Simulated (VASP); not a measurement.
# ScCu (Pm-3m) in VASP: notebook, part 2 of 2

VASP 6.6.1.

### Step 5. Single point, PBEsol

This run uses another cell than the first one, of 17.26 Å³/atom, 1.429 times its volume.

INCAR reads:

```
SYSTEM = ScCu
  PREC = Accurate
  ENCUT = 520
  EDIFF = 1E-7
  ISMEAR = -1
  SIGMA = 0.05
  LREAL = .FALSE.
  LASPH = .TRUE.
  NELM = 80
  ALGO = Normal
  ISIF = 2
  LWAVE = .FALSE.
  LCHARG = .FALSE.
  GGA = PS
  NBANDS = 18
```

KPOINTS reads:

```
Automatic mesh
0
G
  11 11 11
  0 0 0
```

POSCAR reads:

```
ScCu
1.0
    3.2560000000      0.0000000000      0.0000000000
    0.0000000000      3.2560000000      0.0000000000
    0.0000000000      0.0000000000      3.2560000000
Sc Cu
1 1
Direct
    0.5000000000      0.5000000000      0.5000000000
    0.0000000000      0.0000000000      0.0000000000
```

Potentials or basis: VASP PAW PBE potentials, release 64 (Sc_sv, Cu).

The run is started by

```bash
$ cat potpaw_PBE.64/Sc_sv/POTCAR potpaw_PBE.64/Cu/POTCAR > POTCAR
$ mpirun -np 1 vasp_std > vasp.out
```

OUTCAR:

```text
SYSTEM = ScCu
   PREC = Accurate
   ENCUT = 520
   EDIFF = 1E-7
   ISMEAR = -1
   LREAL = .FALSE.
   LASPH = .TRUE.
   NELM = 80
   ISIF = 2
   GGA = PS

 ion  position               nearest neighbor table
   1  0.500  0.500  0.500-   2 2.82   2 2.82   2 2.82   2 2.82   2 2.82   2 2.82   2 2.82   2 2.82

   2  0.000  0.000  0.000-   1 2.82   1 2.82   1 2.82   1 2.82   1 2.82   1 2.82   1 2.82   1 2.82

  LATTYP: Found a simple cubic cell.
 ALAT       =     3.2560000000

  Lattice vectors:

 A1 = (   3.2560000000,   0.0000000000,   0.0000000000)
 A2 = (   0.0000000000,   3.2560000000,   0.0000000000)
 A3 = (   0.0000000000,   0.0000000000,   3.2560000000)

Analysis of symmetry for initial positions (statically):
=====================================================================
 Subroutine PRICEL returns:
 Original cell was already a primitive cell.

 Routine SETGRP: Setting up the symmetry group for a
 simple cubic supercell.

 Subroutine GETGRP returns: Found 48 space group operations
 (whereof 48 operations were pure point group operations)
 out of a pool of 48 trial point group operations.

The static configuration has the point symmetry O_h .

Analysis of symmetry for dynamics (positions and initial velocities):
=====================================================================
 Subroutine PRICEL returns:
 Original cell was already a primitive cell.

 Routine SETGRP: Setting up the symmetry group for a
 simple cubic supercell.

 Subroutine GETGRP returns: Found 48 space group operations
 (whereof 48 operations were pure point group operations)
 out of a pool of 48 trial point group operations.

The dynamic configuration has the point symmetry O_h .

 Subroutine INISYM returns: Found 48 space group operations
 (whereof 48 operations are pure point group operations),
 and found     1 'primitive' translations
[... 108 lines left out ...]
   EMIN   =  10.00;   EMAX   =-10.00  energy-range for DOS
   EFERMI =   0.00;   METHOD = LEGACY
   ISMEAR =    -1;   SIGMA  =   0.05  broadening in eV -4-tet -1-fermi 0-gaus
   EFERMI_NEDOS =   21; number of points for ismear=-14 and -15
   IALGO  =     38    algorithm
   IMIX   =      4    mixing-type and parameters
     AMIX     =   0.40;   BMIX     =  1.00
     AMIX_MAG =   1.60;   BMIX_MAG =  1.00
  volume/ion in A,a.u.               =      17.26       116.47
  Fermi-wavevector in a.u.,A,eV,Ry     =   1.408850  2.662340 27.005625  1.984857
  Thomas-Fermi vector in A             =   2.530966
   LORBIT       =      0    0 simple, 1 ext, 2 COOP (PROOUT), +10 PAW based schemes
   GGA     = PS    functional components
   LHFCALC =     F    Hartree Fock is set to
   AEXX    =    0.0000 exact exchange contribution
   IVDW    =     0    specifies the selected vdW correction
   LEPSILON=     F    determine dielectric tensor
   LRPA    =     F    only Hartree local field effects (RPA)
 non-spin polarized calculation
  energy-cutoff  :      520.00
  volume of cell :       34.52
 maximum number of plane-waves:       945
   NGX = 13   NGY = 13   NGZ = 13

 number of electron      21.9999972 magnetization

 Free energy of the ion-electron system (eV)
  ---------------------------------------------------
  ext. energy  EPLUGINS =         0.00000000
  ---------------------------------------------------
  free energy    TOTEN  =       -11.42795921 eV

  energy without entropy =      -11.41364031  energy(sigma->0) =      -11.42079976

 E-fermi :   5.3627     XC(G=0): -11.2591

 val. band max:        5.3404080610   @ k =   0.4545   0.4545   0.0909
 cond. band min:       5.3715354422   @ k =   0.2727   0.2727   0.0000
 fundamental gap:      0.0311273812
 Fermi energy:         5.3626852676

 k-point     1 :       0.0000    0.0000    0.0000
  band No.  band energies     occupation
      1     -44.1149      2.00000
      2     -22.7211      2.00000
      3     -22.7211      2.00000
      4     -22.7211      2.00000
      5      -1.7187      2.00000
      6       1.5396      2.00000
[... 481 lines left out ...]
      5      -0.3361      2.00000
      6       1.8041      2.00000
[... 10 lines left out ...]
     17      13.7239      0.00000
     18      13.8877      0.00000

 [... further k-points ...]

------------------------ aborting loop because EDIFF is reached ----------------------------------------

  FORCE on cell =-STRESS in cart. coord.  units (eV):
  Direction    XX          YY          ZZ          XY          YZ          ZX
  --------------------------------------------------------------------------------------
  -------------------------------------------------------------------------------------
  Total       -0.7587800     -0.7587800     -0.7587800      0.0000000     -0.0000000     -0.0000000
  in kB      -35.2186935    -35.2186935    -35.2186935      0.0000000     -0.0000000     -0.0000000
  external PRESSURE =     -35.2186935 kB  Pullay stress =       0.0000000 kB

 VOLUME and BASIS-vectors are now :
 -----------------------------------------------------------------------------
  energy-cutoff  :      520.00
  volume of cell :       34.52
      direct lattice vectors                 reciprocal lattice vectors
     3.256000000  0.000000000  0.000000000     0.307125307  0.000000000  0.000000000
     0.000000000  3.256000000  0.000000000     0.000000000  0.307125307  0.000000000
     0.000000000  0.000000000  3.256000000     0.000000000  0.000000000  0.307125307

 POSITION                                       TOTAL-FORCE (eV/Angst)
 -----------------------------------------------------------------------------------
      1.62800      1.62800      1.62800         0.000000      0.000000      0.000000
      0.00000      0.00000      0.00000         0.000000      0.000000      0.000000
 -----------------------------------------------------------------------------------
    total drift:                                0.000000      0.000000     -0.000000

  FREE ENERGIE OF THE ION-ELECTRON SYSTEM (eV)
  ---------------------------------------------------
  free  energy   TOTEN  =       -11.4279592098 eV

  energy  without entropy=      -11.4136403105  energy(sigma->0) =      -11.42079976
```

Wall time 18 s (1 thread of Intel Xeon Platinum 8259CL at 2.50GHz (Skylake/Cascade Lake), shared host); peak memory 0.16 GiB.

What came out:

| Quantity | Value |
| --- | --- |
| Free energy | -11.4280 eV |
| Pressure | -3.5 GPa |
| Band gap on the k mesh | zero (band 11 reaches 5.89 eV, above the bottom of band 12 at 4.04 eV) |

Levels at points of the mesh, in eV from the Fermi level:
```
           k point  band 9  band 10  band 11  band 12  band 13  band 14
(0.00, 0.00, 0.00)   -2.98    -2.98     0.52     0.52     3.18     3.18
```

Caveat: the PAW data sets were made with another functional, which shifts forces and pressure a little.

### Step 6. Single point, PBEsol+D3(BJ)

This run uses another cell than the first one, of 17.26 Å³/atom, 1.429 times its volume.

INCAR reads:

```
ALGO     = Normal         # electronic algorithm
EDIFF    = 1E-7           # SCF threshold, eV
ENCUT    = 520            # plane-wave cutoff, eV
GGA      = PS             # functional
ISIF     = 2              # what is computed and relaxed
ISMEAR   = -1             # smearing method
IVDW     = 12             # dispersion correction
LASPH    = True           # aspherical terms in the spheres
LCHARG   = True           # write CHGCAR
LELF     = True           # ELF
LREAL    = False          # projectors in reciprocal space
LVHAR    = True         
LWAVE    = False          # write WAVECAR
NBANDS   = 18             # bands
NELM     = 60             # most SCF steps
PREC     = Accurate       # precision mode
SIGMA    = 0.05           # smearing width, eV
```

KPOINTS reads:

```
k-points
0
Gamma
  11 11 11
```

POSCAR is that of step 5.

Potentials or basis: VASP PAW PBE potentials, release 64 (Sc_sv, Cu).

The run is started by

```bash
$ cat potpaw_PBE.64/Sc_sv/POTCAR potpaw_PBE.64/Cu/POTCAR > POTCAR
$ mpirun -np 1 vasp_std > vasp.out
```

Wall time 20 s (1 thread of Intel Xeon Platinum 8259CL at 2.50GHz (Skylake/Cascade Lake), shared host); peak memory 0.17 GiB.

The run converged. Its results:

- Free energy: -12.3474 eV
- Pressure: -7.9 GPa
- Band gap on the k mesh: zero (band 11 reaches 5.89 eV, above the bottom of band 12 at 4.04 eV)
- Dispersion energy per atom: -0.460 eV

Levels at points of the mesh, in eV from the Fermi level:
```
           k point  band 7  band 8  band 9  band 10  band 11  band 12  band 13  band 14  band 15  band 16
(0.00, 0.00, 0.00)   -3.82   -2.98   -2.98    -2.98     0.52     0.52     3.18     3.18     3.18     6.78
```

Caveat: the PAW data sets were made with another functional, which shifts forces and pressure a little; pairwise dispersion overbinds metals, which lowers pressure and volume.

### Step 7. Summary

| level | cell | gap on the mesh (eV) | pressure (GPa) |
| --- | --- | --- | --- |
| PBEsol | a = 2.891 Å, 2 atoms | none | 58.8 |
| PBEsol | a = 3.144 Å, 2 atoms | none | 7.3 |
| PBEsol | a = 3.256 Å, 2 atoms | none | -3.5 |
| PBEsol+D3(BJ) | a = 3.256 Å, 2 atoms | none | -7.9 |

Alike in all rows: task single point; potentials or basis VASP PAW PBE potentials, release 64 (Sc_sv, Cu); no spin polarisation; k mesh 11 × 11 × 11; cutoff (eV) 520; smearing fermi-dirac 0.05 eV.

Caveats: the PAW data sets were made with another functional, which shifts forces and pressure a little; pairwise dispersion overbinds metals, which lowers pressure and volume (some runs).

Absolute energies hang on the potentials; compare differences alone.
